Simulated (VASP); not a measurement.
# KP2Ru2 (I4/mmm) in VASP: single point with PBEsol

Aim: the single point of KP2Ru2 with PBEsol.

Program: VASP 6.6.1. These are calculated values, not measurements. Logs are shortened: lines on timing, memory, paths and dates and some standing lists are left out, and cuts for length are marked.

## (1) The cell of the first run

It takes space group I4/mmm (No. 139, tetragonal). The conventional cell has a = 4.002 Å, b = 4.002 Å, c = 12.183 Å, α = 90.00°, β = 90.00°, γ = 90.00°. Within 4.5 Å of K (site symmetry 4/mmm) lie 10 P at 3.42 to 4.16 Å and 8 Ru at 3.64 Å and 4 K at 4.00 Å. Within 3.0 Å of P (site symmetry 4mm) lie 4 Ru at 2.29 Å. Within 3.0 Å of Ru (site symmetry -4m2) lie 4 P at 2.29 Å and 4 Ru at 2.83 Å.

## (2) Single point, PBEsol

File INCAR:

```
ALGO     = Normal         # electronic algorithm
EDIFF    = 1E-6           # SCF threshold, eV
ENCUT    = 520            # plane-wave cutoff, eV
GGA      = PS             # functional
ISIF     = 2              # what is computed and relaxed
ISMEAR   = 0              # smearing method
LASPH    = True           # aspherical terms in the spheres
LCHARG   = False          # write CHGCAR
LREAL    = False          # projectors in reciprocal space
LUSENCCL = False        
LWAVE    = False          # write WAVECAR
NBANDS   = 32             # bands
NELM     = 100            # most SCF steps
PREC     = Accurate       # precision mode
SIGMA    = 0.1            # smearing width, eV
```

File KPOINTS:

```
k-points
0
Gamma
  12 12 12
```

File POSCAR:

```
KP2Ru2
1.0
   -2.0008510156      2.0008510156      6.0914405023
    2.0008510156     -2.0008510156      6.0914405023
    2.0008510156      2.0008510156     -6.0914405023
K P Ru
1 2 2
Direct
    0.0000000000      0.0000000000      0.0000000000
    0.3418619682      0.3418619682      0.0000000000
    0.6581380318      0.6581380318      0.0000000000
    0.7500000000      0.2500000000      0.5000000000
    0.2500000000      0.7500000000      0.5000000000
```

Potentials or basis: VASP PAW PBE potentials, release 64 (K_sv, P, Ru_pv).

The run is started by

```bash
> cat potpaw_PBE.64/K_sv/POTCAR potpaw_PBE.64/P/POTCAR potpaw_PBE.64/Ru_pv/POTCAR > POTCAR
> mpirun -np 1 vasp_std > vasp.out
```

OUTCAR:

```text
EDIFF = 1E-6
   ENCUT = 520
   GGA = PS
   ISIF = 2
   ISMEAR = 0
   LASPH = True
   LREAL = False
   NELM = 100
   PREC = Accurate

 ion  position               nearest neighbor table
   1  0.000  0.000  0.000-
   2  0.342  0.342  0.000-   4 2.29   5 2.29   5 2.29   4 2.29
   3  0.658  0.658  0.000-   5 2.29   4 2.29   4 2.29   5 2.29
   4  0.750  0.250  0.500-   2 2.29   3 2.29   2 2.29   3 2.29   5 2.83   5 2.83   5 2.83   5 2.83

   5  0.250  0.750  0.500-   2 2.29   3 2.29   2 2.29   3 2.29   4 2.83   4 2.83   4 2.83   4 2.83

  LATTYP: Found a body centered tetragonal cell.
 ALAT       =     4.0017020312
 C/A-ratio  =     3.0444248246

  Lattice vectors:

 A1 = (  -2.0008510156,   2.0008510156,   6.0914405023)
 A2 = (   2.0008510156,  -2.0008510156,   6.0914405023)
 A3 = (   2.0008510156,   2.0008510156,  -6.0914405023)

Analysis of symmetry for initial positions (statically):
=====================================================================
 Subroutine PRICEL returns:
 Original cell was already a primitive cell.

 Routine SETGRP: Setting up the symmetry group for a
 body centered tetragonal supercell.

 Subroutine GETGRP returns: Found 16 space group operations
 (whereof 16 operations were pure point group operations)
 out of a pool of 16 trial point group operations.

The static configuration has the point symmetry D_4h.

Analysis of symmetry for dynamics (positions and initial velocities):
=====================================================================
 Subroutine PRICEL returns:
 Original cell was already a primitive cell.

 Routine SETGRP: Setting up the symmetry group for a
 body centered tetragonal supercell.

 Subroutine GETGRP returns: Found 16 space group operations
 (whereof 16 operations were pure point group operations)
 out of a pool of 16 trial point group operations.

The dynamic configuration has the point symmetry D_4h.

 Subroutine INISYM returns: Found 16 space group operations
 (whereof 16 operations are pure point group operations),
 and found     1 'primitive' translations

----------------------------------------------------------------------------------------

                                     Primitive cell

  volume of cell :      97.5460

  direct lattice vectors                    reciprocal lattice vectors
    -2.000851016  2.000851016  6.091440502     0.000000000  0.249893668  0.082082391
     2.000851016 -2.000851016  6.091440502     0.249893668  0.000000000  0.082082391
     2.000851016  2.000851016 -6.091440502     0.249893668  0.249893668  0.000000000

  length of vectors
     6.716580750  6.716580750  6.716580750     0.263029208  0.263029208  0.353403015

  position of ions in fractional coordinates (direct lattice)
     0.000000000  0.000000000  0.000000000
     0.341861968  0.341861968  0.000000000
     0.658138032  0.658138032  0.000000000
     0.750000000  0.250000000  0.500000000
     0.250000000  0.750000000  0.500000000

  ion indices of the primitive-cell ions
   primitive index   ion index
                 1           1
                 2           2
                 3           3
                 4           4
                 5           5

----------------------------------------------------------------------------------------

 KPOINTS: k-points

Automatic generation of k-mesh.
 Grid dimensions read from file:
 generate k-points for:   12   12   12

 Generating k-lattice:

  Cartesian coordinates                     Fractional coordinates (reciprocal lattice)
     0.000000000  0.020824472  0.006840199     0.083333333  0.000000000 -0.000000000
     0.020824472  0.000000000  0.006840199     0.000000000  0.083333333 -0.000000000
     0.020824472  0.020824472  0.000000000     0.000000000  0.000000000  0.083333333

  Length of vectors
     0.021919101  0.021919101  0.029450251

  Shift w.r.t. Gamma in fractional coordinates (k-lattice)
     0.000000000  0.000000000  0.000000000

 Subroutine IBZKPT returns following result:
 ===========================================

 Found    163 irreducible k-points:

 Following reciprocal coordinates:
            Coordinates               Weight
  0.000000  0.000000  0.000000      1.000000
  0.083333  0.000000  0.000000      8.000000
  0.166667  0.000000  0.000000      8.000000
  0.250000  0.000000  0.000000      8.000000
  0.333333  0.000000  0.000000      8.000000
  0.416667  0.000000  0.000000      8.000000
[... 16 lines left out ...]
  0.500000  0.166667  0.000000     16.000000
 -0.416667  0.166667  0.000000     16.000000
 [... further k-points ...]
   k-points           NKPTS =    163   k-points in BZ     NKDIM =    163   number of bands    NBANDS=     32
   number of dos      NEDOS =    301   number of ions     NIONS =      5
   total plane-waves  NPLWV = 125000
   dimension x,y,z NGX =    50 NGY =   50 NGZ =   50
   dimension x,y,z NGXF=   100 NGYF=  100 NGZF=  100
   ions per type =               1   2   2
   NGX,Y,Z   is equivalent  to a cutoff of  12.38, 12.38, 12.38 a.u.
   NGXF,Y,Z  is equivalent  to a cutoff of  24.75, 24.75, 24.75 a.u.
 SYSTEM =  unknown system
   PREC   = accura    normal or accurate (medium, high low for compatibility)
   ISTART =      0    job   : 0-new  1-cont  2-samecut
   ICHARG =      2    charge: 1-file 2-atom 10-const
   ISPIN  =      1    spin polarized calculation?
   LNONCOLLINEAR =      F non collinear calculations
   LSORBIT =      F    spin-orbit coupling
   LASPH  =      T    aspherical Exc in radial PAW
   ENCUT  =  520.0 eV  38.22 Ry    6.18 a.u.  12.49 12.49 12.49*2*pi/ulx,y,z
   NELM   =    100;   NELMIN=  2; NELMDL= -5     # of ELM steps
   EDIFF  = 0.1E-05   stopping-criterion for ELM
   LREAL  =      F    real-space projection
   EDIFFG = 0.1E-04   stopping-criterion for IOM
   NSW    =      0    number of steps for IOM
   IBRION =     -1    ionic relax: 0-MD 1-quasi-New 2-CG
   NFREE  =      0    steps in history (QN), initial steepest desc. (CG)
   ISIF   =      2    stress and relaxation
   ISYM   =      2    0-nonsym 1-usesym 2-fastsym
   POTIM  = 0.5000    time-step for ionic-motion
   TEBEG  =    0.0;   TEEND  =   0.0 temperature during run
   PSTRESS=    0.0 pullay stress
   NELECT =      47.0000    total number of electrons
   NUPDOWN=      -1.0000    fix difference up-down
   EMIN   =  10.00;   EMAX   =-10.00  energy-range for DOS
   EFERMI =   0.00;   METHOD = LEGACY
   ISMEAR =     0;   SIGMA  =   0.10  broadening in eV -4-tet -1-fermi 0-gaus
   EFERMI_NEDOS =   21; number of points for ismear=-14 and -15
   IALGO  =     38    algorithm
   IMIX   =      4    mixing-type and parameters
     AMIX     =   0.40;   BMIX     =  1.00
     AMIX_MAG =   1.60;   BMIX_MAG =  1.00
  volume/ion in A,a.u.               =      19.51       131.65
  Fermi-wavevector in a.u.,A,eV,Ry     =   1.283426  2.425324 22.411288  1.647183
  Thomas-Fermi vector in A             =   2.415680
   LORBIT       =      0    0 simple, 1 ext, 2 COOP (PROOUT), +10 PAW based schemes
   GGA     = PS    functional components
   LHFCALC =     F    Hartree Fock is set to
   AEXX    =    0.0000 exact exchange contribution
   IVDW    =     0    specifies the selected vdW correction
   LEPSILON=     F    determine dielectric tensor
   LRPA    =     F    only Hartree local field effects (RPA)
 non-spin polarized calculation
 Gauss-broadening in eV      SIGMA  =   0.10
  energy-cutoff  :      520.00
  volume of cell :       97.55
 maximum number of plane-waves:      2671
 NGX is ok and might be reduce to    50
   NGX = 25   NGY = 25   NGZ = 25

 number of electron      47.0000001 magnetization

 Free energy of the ion-electron system (eV)
  ---------------------------------------------------
  ext. energy  EPLUGINS =         0.00000000
  ---------------------------------------------------
  free energy    TOTEN  =       -36.10739883 eV

  energy without entropy =      -36.09701006  energy(sigma->0) =      -36.10220444

 E-fermi :   5.9102     XC(G=0): -10.4945

 val. band max:        5.9088191348   @ k =   0.2500   0.2500   0.0000
 cond. band min:       5.9121732841   @ k =   0.0833   0.0833   0.0000
 fundamental gap:      0.0033541494
 Fermi energy:         5.9101947996

 k-point     1 :       0.0000    0.0000    0.0000
  band No.  band energies     occupation
      1     -36.6848      2.00000
      2     -36.6848      2.00000
      3     -36.3593      2.00000
      4     -36.3593      2.00000
      5     -36.2797      2.00000
      6     -36.1961      2.00000
[... 24 lines left out ...]
     31      12.5115      0.00000
     32      12.5700      0.00000

 k-point     2 :       0.0833    0.0000    0.0000
  band No.  band energies     occupation
      1     -36.6801      2.00000
      2     -36.6794      2.00000
      3     -36.3657      2.00000
      4     -36.3649      2.00000
      5     -36.2782      2.00000
      6     -36.1974      2.00000
[... 24 lines left out ...]
     31      12.4238      0.00000
     32      12.6296      0.00000

 k-point     3 :       0.1667    0.0000    0.0000
  band No.  band energies     occupation
      1     -36.6660      2.00000
      2     -36.6634      2.00000
      3     -36.3842      2.00000
      4     -36.3815      2.00000
      5     -36.2738      2.00000
      6     -36.2014      2.00000
[... 24 lines left out ...]
     31      12.1823      0.00000
     32      12.5505      0.00000

 k-point     4 :       0.2500    0.0000    0.0000
  band No.  band energies     occupation
      1     -36.6431      2.00000
      2     -36.6379      2.00000
      3     -36.4131      2.00000
      4     -36.4077      2.00000
      5     -36.2669      2.00000
      6     -36.2077      2.00000
[... 654 lines left out ...]
     31      12.3903      0.00000
     32      12.5722      0.00000

 k-point    23 :       0.5000    0.1667    0.0000
  band No.  band energies     occupation
      1     -36.6333      2.00000
      2     -36.6333      2.00000
      3     -36.4255      2.00000
      4     -36.4255      2.00000
      5     -36.2365      2.00000
      6     -36.2365      2.00000
[... 24 lines left out ...]
     31      12.2927      0.00000
     32      12.5064      0.00000

 k-point    24 :      -0.4167    0.1667    0.0000
  band No.  band energies     occupation
      1     -36.6654      2.00000
      2     -36.5934      2.00000
      3     -36.4656      2.00000
      4     -36.3918      2.00000
      5     -36.2459      2.00000
      6     -36.2272      2.00000
[... 24 lines left out ...]
     31      12.2825      0.00000
     32      12.6751      0.00000

 [... further k-points ...]
[... 5 lines left out ...]
  --------------------------------------------------------------------------------------
  -------------------------------------------------------------------------------------
  Total        0.0433880      0.0433880      0.0257716      0.0000000     -0.0000000      0.0000000
  in kB        0.7126416      0.7126416      0.4232942      0.0000000     -0.0000000      0.0000000
  external PRESSURE =       0.6161925 kB  Pullay stress =       0.0000000 kB

 VOLUME and BASIS-vectors are now :
 -----------------------------------------------------------------------------
  energy-cutoff  :      520.00
  volume of cell :       97.55
      direct lattice vectors                 reciprocal lattice vectors
    -2.000851016  2.000851016  6.091440502     0.000000000  0.249893668  0.082082391
     2.000851016 -2.000851016  6.091440502     0.249893668  0.000000000  0.082082391
     2.000851016  2.000851016 -6.091440502     0.249893668  0.249893668  0.000000000

 POSITION                                       TOTAL-FORCE (eV/Angst)
 -----------------------------------------------------------------------------------
      0.00000      0.00000      0.00000        -0.000000      0.000000      0.000000
      0.00000      0.00000      4.16486        -0.000000      0.000000      0.012994
      0.00000      0.00000      8.01802        -0.000000      0.000000     -0.012994
      0.00000      2.00085      3.04572         0.000000     -0.000000      0.000000
      2.00085      0.00000      3.04572         0.000000      0.000000      0.000000
 -----------------------------------------------------------------------------------
    total drift:                               -0.000000      0.000000      0.000000

  FREE ENERGIE OF THE ION-ELECTRON SYSTEM (eV)
  ---------------------------------------------------
  free  energy   TOTEN  =       -36.1073988263 eV

  energy  without entropy=      -36.0970100622  energy(sigma->0) =      -36.10220444
```

Wall time 1.8 min (1 × NVIDIA H100 80GB with 1 thread of AMD EPYC 7R13 (Zen 3), shared host); peak memory 1.6 GiB.

Results:

| Item | Value |
| --- | --- |
| Free energy | -36.1074 eV |
| Pressure | 0.1 GPa |
| Largest force | 0.013 eV/Å |
| Band gap on the k mesh | zero (an odd number of electrons rules out a gap without spin polarisation) |

Forces in eV/Å, atoms in the order of the input:
```
K    0.000  0.000  0.000
P    0.000  0.000  0.013
P    0.000  0.000 -0.013
Ru   0.000  0.000  0.000
Ru   0.000  0.000  0.000
```

Caveat: the PAW data sets were made with another functional, which shifts forces and pressure a little.
